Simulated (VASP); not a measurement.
# YNi2B2C (I4/mmm) in VASP: single point with PBEsol

Aim: the single point of YNi2B2C with PBEsol.

Everything below comes from runs of VASP 6.6.1. Logs are shortened: lines on timing, memory, paths and dates and some standing lists are left out, and cuts for length are marked.

**1. The structure**

Symmetry: I4/mmm, No. 139, tetragonal system. The conventional cell has a = 3.501 Å, b = 3.501 Å, c = 10.329 Å, α = 90.00°, β = 90.00°, γ = 90.00°. Around Y (site symmetry 4/mmm) lie 4 C at 2.48 Å. Ni (site symmetry -4m2) is surrounded by 4 B at 2.06 Å. B (site symmetry 4mm) has 1 C at 1.49 Å as nearest neighbours. C (site symmetry 4/mmm) is surrounded by 2 B at 1.49 Å.

The cell is a database's computed one.

**2. Single point, PBEsol**

File INCAR:

```
ALGO = Fast
EDIFF = 1E-6
ENCUT = 520
GGA = PS
ISIF = 2
ISMEAR = 0
LASPH = True
LCHARG = False
LREAL = False
LWAVE = False
NBANDS = 30
NELM = 100
PREC = Accurate
SIGMA = 0.1
```

File KPOINTS:

```
k-points
0
Gamma
  14 14 14
```

File POSCAR:

```
YNi2B2C
1.0
   -1.7507457946      1.7507457946      5.1645948058
    1.7507457946     -1.7507457946      5.1645948058
    1.7507457946      1.7507457946     -5.1645948058
Y Ni B C
1 2 2 1
Direct
    0.5000000000      0.5000000000      0.0000000000
    0.7500000000      0.2500000000      0.5000000000
    0.2500000000      0.7500000000      0.5000000000
    0.1444826269      0.1444826269      0.0000000000
    0.8555173731      0.8555173731      0.0000000000
    0.0000000000      0.0000000000      0.0000000000
```

Potentials or basis: VASP PAW PBE potentials, release 64 (Y_sv, Ni, B, C).

Started as:

```sh
> cat potpaw_PBE.64/Y_sv/POTCAR potpaw_PBE.64/Ni/POTCAR potpaw_PBE.64/B/POTCAR potpaw_PBE.64/C/POTCAR > POTCAR
> mpirun -np 1 vasp_std > vasp.out
```

OUTCAR:

```text
EDIFF = 1E-6
   ENCUT = 520
   GGA = PS
   ISIF = 2
   ISMEAR = 0
   LASPH = True
   LREAL = False
   NELM = 100
   PREC = Accurate

 ion  position               nearest neighbor table
   1  0.500  0.500  0.000-   6 2.48   6 2.48   6 2.48   6 2.48   4 2.89   4 2.89   5 2.89   4 2.89
                             5 2.89   4 2.89   5 2.89   5 2.89   3 3.12   2 3.12   3 3.12   3 3.12
   2  0.750  0.250  0.500-   5 2.06   4 2.06   5 2.06   4 2.06   3 2.48   3 2.48   3 2.48   3 2.48
                             1 3.12   1 3.12   1 3.12   1 3.12
   3  0.250  0.750  0.500-   5 2.06   4 2.06   5 2.06   4 2.06   2 2.48   2 2.48   2 2.48   2 2.48
                             1 3.12   1 3.12   1 3.12   1 3.12
   4  0.144  0.144  0.000-   6 1.49   3 2.06   2 2.06   2 2.06   3 2.06   1 2.89   1 2.89   1 2.89
                             1 2.89
   5  0.856  0.856  0.000-   6 1.49   3 2.06   2 2.06   2 2.06   3 2.06   1 2.89   1 2.89   1 2.89
                             1 2.89
   6  0.000  0.000  0.000-   4 1.49   5 1.49   1 2.48   1 2.48   1 2.48   1 2.48

  LATTYP: Found a body centered tetragonal cell.
 ALAT       =     3.5014915892
 C/A-ratio  =     2.9499398609

  Lattice vectors:

 A1 = (  -1.7507457946,   1.7507457946,   5.1645948058)
 A2 = (   1.7507457946,  -1.7507457946,   5.1645948058)
 A3 = (   1.7507457946,   1.7507457946,  -5.1645948058)

Analysis of symmetry for initial positions (statically):
=====================================================================
 Subroutine PRICEL returns:
 Original cell was already a primitive cell.

 Routine SETGRP: Setting up the symmetry group for a
 body centered tetragonal supercell.

 Subroutine GETGRP returns: Found 16 space group operations
 (whereof 16 operations were pure point group operations)
 out of a pool of 16 trial point group operations.

The static configuration has the point symmetry D_4h.

Analysis of symmetry for dynamics (positions and initial velocities):
=====================================================================
 Subroutine PRICEL returns:
 Original cell was already a primitive cell.

 Routine SETGRP: Setting up the symmetry group for a
 body centered tetragonal supercell.

 Subroutine GETGRP returns: Found 16 space group operations
 (whereof 16 operations were pure point group operations)
 out of a pool of 16 trial point group operations.

The dynamic configuration has the point symmetry D_4h.

 Subroutine INISYM returns: Found 16 space group operations
 (whereof 16 operations are pure point group operations),
 and found     1 'primitive' translations

----------------------------------------------------------------------------------------

                                     Primitive cell

  volume of cell :      63.3202

  direct lattice vectors                    reciprocal lattice vectors
    -1.750745795  1.750745795  5.164594806     0.000000000  0.285592575  0.096813016
     1.750745795 -1.750745795  5.164594806     0.285592575  0.000000000  0.096813016
     1.750745795  1.750745795 -5.164594806     0.285592575  0.285592575  0.000000000

  length of vectors
     5.727413132  5.727413132  5.727413132     0.301555764  0.301555764  0.403888893

  position of ions in fractional coordinates (direct lattice)
     0.500000000  0.500000000  0.000000000
     0.750000000  0.250000000  0.500000000
     0.250000000  0.750000000  0.500000000
     0.144482627  0.144482627  0.000000000
     0.855517373  0.855517373  0.000000000
     0.000000000  0.000000000  0.000000000

  ion indices of the primitive-cell ions
   primitive index   ion index
                 1           1
                 2           2
                 3           3
                 4           4
                 5           5
                 6           6

----------------------------------------------------------------------------------------

 KPOINTS: k-points

Automatic generation of k-mesh.
 Grid dimensions read from file:
 generate k-points for:   14   14   14

 Generating k-lattice:

  Cartesian coordinates                     Fractional coordinates (reciprocal lattice)
     0.000000000  0.020399470  0.006915215     0.071428571  0.000000000 -0.000000000
     0.020399470  0.000000000  0.006915215     0.000000000  0.071428571 -0.000000000
     0.020399470  0.020399470  0.000000000     0.000000000  0.000000000  0.071428571

  Length of vectors
     0.021539697  0.021539697  0.028849207

  Shift w.r.t. Gamma in fractional coordinates (k-lattice)
     0.000000000  0.000000000  0.000000000

 Subroutine IBZKPT returns following result:
 ===========================================

 Found    244 irreducible k-points:

 Following reciprocal coordinates:
            Coordinates               Weight
  0.000000  0.000000  0.000000      1.000000
  0.071429  0.000000  0.000000      8.000000
  0.142857  0.000000  0.000000      8.000000
  0.214286  0.000000  0.000000      8.000000
  0.285714  0.000000  0.000000      8.000000
  0.357143 -0.000000  0.000000      8.000000
[... 16 lines left out ...]
  0.214286  0.142857  0.000000     16.000000
  0.285714  0.142857  0.000000     16.000000
 [... further k-points ...]
   k-points           NKPTS =    244   k-points in BZ     NKDIM =    244   number of bands    NBANDS=     30
   number of dos      NEDOS =    301   number of ions     NIONS =      6
   total plane-waves  NPLWV = 110592
   dimension x,y,z NGX =    48 NGY =   48 NGZ =   48
   dimension x,y,z NGXF=    96 NGYF=   96 NGZF=   96
   ions per type =               1   2   2   1
   NGX,Y,Z   is equivalent  to a cutoff of  13.93, 13.93, 13.93 a.u.
   NGXF,Y,Z  is equivalent  to a cutoff of  27.87, 27.87, 27.87 a.u.
 SYSTEM =  unknown system
   PREC   = accura    normal or accurate (medium, high low for compatibility)
   ISTART =      0    job   : 0-new  1-cont  2-samecut
   ICHARG =      2    charge: 1-file 2-atom 10-const
   ISPIN  =      1    spin polarized calculation?
   LNONCOLLINEAR =      F non collinear calculations
   LSORBIT =      F    spin-orbit coupling
   LASPH  =      T    aspherical Exc in radial PAW
   ENCUT  =  520.0 eV  38.22 Ry    6.18 a.u.  10.65 10.65 10.65*2*pi/ulx,y,z
   NELM   =    100;   NELMIN=  2; NELMDL= -5     # of ELM steps
   EDIFF  = 0.1E-05   stopping-criterion for ELM
   LREAL  =      F    real-space projection
   EDIFFG = 0.1E-04   stopping-criterion for IOM
   NSW    =      0    number of steps for IOM
   IBRION =     -1    ionic relax: 0-MD 1-quasi-New 2-CG
   NFREE  =      0    steps in history (QN), initial steepest desc. (CG)
   ISIF   =      2    stress and relaxation
   ISYM   =      2    0-nonsym 1-usesym 2-fastsym
   POTIM  = 0.5000    time-step for ionic-motion
   TEBEG  =    0.0;   TEEND  =   0.0 temperature during run
   PSTRESS=    0.0 pullay stress
   NELECT =      41.0000    total number of electrons
   NUPDOWN=      -1.0000    fix difference up-down
   EMIN   =  10.00;   EMAX   =-10.00  energy-range for DOS
   EFERMI =   0.00;   METHOD = LEGACY
   ISMEAR =     0;   SIGMA  =   0.10  broadening in eV -4-tet -1-fermi 0-gaus
   EFERMI_NEDOS =   21; number of points for ismear=-14 and -15
   IALGO  =     68    algorithm
   IMIX   =      4    mixing-type and parameters
     AMIX     =   0.40;   BMIX     =  1.00
     AMIX_MAG =   1.60;   BMIX_MAG =  1.00
  volume/ion in A,a.u.               =      10.55        71.22
  Fermi-wavevector in a.u.,A,eV,Ry     =   1.416300  2.676419 27.292010  2.005906
  Thomas-Fermi vector in A             =   2.537649
   LORBIT       =      0    0 simple, 1 ext, 2 COOP (PROOUT), +10 PAW based schemes
   GGA     = PS    functional components
   LHFCALC =     F    Hartree Fock is set to
   AEXX    =    0.0000 exact exchange contribution
   IVDW    =     0    specifies the selected vdW correction
   LEPSILON=     F    determine dielectric tensor
   LRPA    =     F    only Hartree local field effects (RPA)
 non-spin polarized calculation
 RMM-DIIS sequential band-by-band and
 Gauss-broadening in eV      SIGMA  =   0.10
  energy-cutoff  :      520.00
  volume of cell :       63.32
 maximum number of plane-waves:      1731
 NGX is ok and might be reduce to    48
   NGX = 21   NGY = 21   NGZ = 21

 number of electron      41.0000008 magnetization

 Free energy of the ion-electron system (eV)
  ---------------------------------------------------
  ext. energy  EPLUGINS =         0.00000000
  ---------------------------------------------------
  free energy    TOTEN  =       -46.16486255 eV

  energy without entropy =      -46.14813213  energy(sigma->0) =      -46.15649734

 E-fermi :   7.4082     XC(G=0): -12.3576

 val. band max:        7.4074934176   @ k =  -0.3571   0.1429   0.0714
 cond. band min:       7.4143656674   @ k =  -0.4286   0.4286   0.2143
 fundamental gap:      0.0068722498
 Fermi energy:         7.4082100783

 k-point     1 :       0.0000    0.0000    0.0000
  band No.  band energies     occupation
      1     -34.5600      2.00000
      2     -14.6965      2.00000
      3     -14.5363      2.00000
      4     -14.5363      2.00000
      5      -6.2783      2.00000
      6      -1.5532      2.00000
[... 22 lines left out ...]
     29      14.3023      0.00000
     30      14.3026      0.00000

 k-point     2 :       0.0714    0.0000    0.0000
  band No.  band energies     occupation
      1     -34.5581      2.00000
      2     -14.6933      2.00000
      3     -14.5690      2.00000
      4     -14.5323      2.00000
      5      -6.2133      2.00000
      6      -1.6199      2.00000
[... 22 lines left out ...]
     29      14.1725      0.00000
     30      14.2789      0.00000

 k-point     3 :       0.1429    0.0000    0.0000
  band No.  band energies     occupation
      1     -34.5530      2.00000
      2     -14.6843      2.00000
      3     -14.6590      2.00000
      4     -14.5210      2.00000
      5      -6.0283      2.00000
      6      -1.7112      2.00000
[... 682 lines left out ...]
     29      13.8860      0.00000
     30      15.4796      0.00000

 k-point    24 :       0.2857    0.1429    0.0000
  band No.  band energies     occupation
      1     -34.5307      2.00000
      2     -14.8931      2.00000
      3     -14.6463      2.00000
      4     -14.5917      2.00000
      5      -5.3536      2.00000
      6      -1.9719      2.00000
[... 22 lines left out ...]
     29      13.9492      0.00000
     30      15.4824      0.00000

 [... further k-points ...]

------------------------ aborting loop because EDIFF is reached ----------------------------------------

  FORCE on cell =-STRESS in cart. coord.  units (eV):
  Direction    XX          YY          ZZ          XY          YZ          ZX
  --------------------------------------------------------------------------------------
  -------------------------------------------------------------------------------------
  Total        0.0712500      0.0712500     -0.0094435      0.0000000      0.0000000      0.0000000
  in kB        1.8028230      1.8028230     -0.2389457      0.0000000      0.0000000      0.0000000
  external PRESSURE =       1.1222334 kB  Pullay stress =       0.0000000 kB

 VOLUME and BASIS-vectors are now :
 -----------------------------------------------------------------------------
  energy-cutoff  :      520.00
  volume of cell :       63.32
      direct lattice vectors                 reciprocal lattice vectors
    -1.750745795  1.750745795  5.164594806     0.000000000  0.285592575  0.096813016
     1.750745795 -1.750745795  5.164594806     0.285592575  0.000000000  0.096813016
     1.750745795  1.750745795 -5.164594806     0.285592575  0.285592575  0.000000000

 POSITION                                       TOTAL-FORCE (eV/Angst)
 -----------------------------------------------------------------------------------
      0.00000      0.00000      5.16459        -0.000000     -0.000000      0.000000
      0.00000      1.75075      2.58230        -0.000000     -0.000000      0.000000
      1.75075      0.00000      2.58230        -0.000000     -0.000000      0.000000
      0.00000      0.00000      1.49239         0.000000      0.000000      0.028283
      0.00000      0.00000      8.83680        -0.000000     -0.000000     -0.028283
      0.00000      0.00000      0.00000        -0.000000     -0.000000     -0.000000
 -----------------------------------------------------------------------------------
    total drift:                                0.000000     -0.000000      0.000000

  FREE ENERGIE OF THE ION-ELECTRON SYSTEM (eV)
  ---------------------------------------------------
  free  energy   TOTEN  =       -46.1648625483 eV

  energy  without entropy=      -46.1481321326  energy(sigma->0) =      -46.15649734
```

Run time: 15 min. Hardware: 1 thread of Intel Xeon 6975P-C (Granite Rapids), shared host; peak memory 0.74 GiB.

Results:

- Free energy: -46.1649 eV
- Pressure: 0.1 GPa
- Largest force: 0.028 eV/Å
- Band gap on the k mesh: none (metal or under the smearing width)

Forces on the atoms (eV/Å):
```
Y    0.000  0.000  0.000
Ni   0.000  0.000  0.000
Ni   0.000  0.000  0.000
B    0.000  0.000  0.028
B    0.000  0.000 -0.028
C    0.000  0.000  0.000
```

Caveat: the PAW data sets were made with another functional, which shifts forces and pressure a little. Spin polarisation is off, so any magnetic state and its effect on volume and gap are missing.
